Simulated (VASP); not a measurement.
## YHSe (database structure): one PBE single-point calculation in two programs

```cif
data_structure
_symmetry_space_group_name_H-M 'P 1'
_symmetry_Int_Tables_number 1
_cell_length_a 3.8389
_cell_length_b 3.8389
_cell_length_c 3.9188
_cell_angle_alpha 90.000
_cell_angle_beta 90.000
_cell_angle_gamma 120.000
_cell_volume 50.01
loop_
_atom_site_label
_atom_site_type_symbol
_atom_site_fract_x
_atom_site_fract_y
_atom_site_fract_z
_atom_site_occupancy
Y1 Y 0.00000 0.00000 0.00000 1
H1 H 0.33333 0.66667 0.00000 1
Se1 Se 0.66667 0.33333 0.50000 1
```

Each program uses its own PAW datasets. VASP's cell holds 18 valence electrons and the unnamed code's 28. The unnamed code's stress includes a Pulay correction; VASP's doesn't.

Cutoffs: 520 eV in VASP, 420 eV in the unnamed code. k meshes: 12×12×6 and 12×12×6.

```json
{"": "gap between bands v and c", "VASP": "1.55 eV", "unnamed code": "1.56 eV"}
{"": "least direct gap", "VASP": "1.92 eV", "unnamed code": "1.92 eV"}
{"": "pressure", "VASP": "0.2 GPa", "unnamed code": "0.2 GPa"}
```

Band v is the last that the valence electrons fill when counted band by band, and c is the next. Levels in eV from the top of v, the unnamed code:

| point | v−1 | v | c | c+1 |
| --- | --- | --- | --- | --- |
| Γ | -1.44 | -1.44 | 1.56 | 3.90 |
| M | -2.06 | -1.35 | 2.80 | 3.45 |
| K | -2.25 | -0.68 | 2.22 | 2.88 |
| A | -1.04 | 0.00 | 1.92 | 1.92 |
| L | -3.11 | -2.19 | 3.74 | 4.94 |
| H | -3.01 | -2.40 | 4.15 | 4.43 |

VASP:

```tsv
point	v−1	v	c	c+1
Γ	-1.44	-1.44	1.55	3.90
M	-2.06	-1.35	2.79	3.44
K	-2.25	-0.68	2.21	2.88
A	-1.04	0.00	1.92	1.92
L	-3.11	-2.20	3.73	4.94
H	-3.01	-2.41	4.12	4.42
```

Timing: the PBE single point behind this (3 atoms in its input) took 77 s on one MPI rank of Intel Xeon Platinum 8488C. The command was `mpirun -np 1 vasp_std`. The host was shared, so the time is rough.
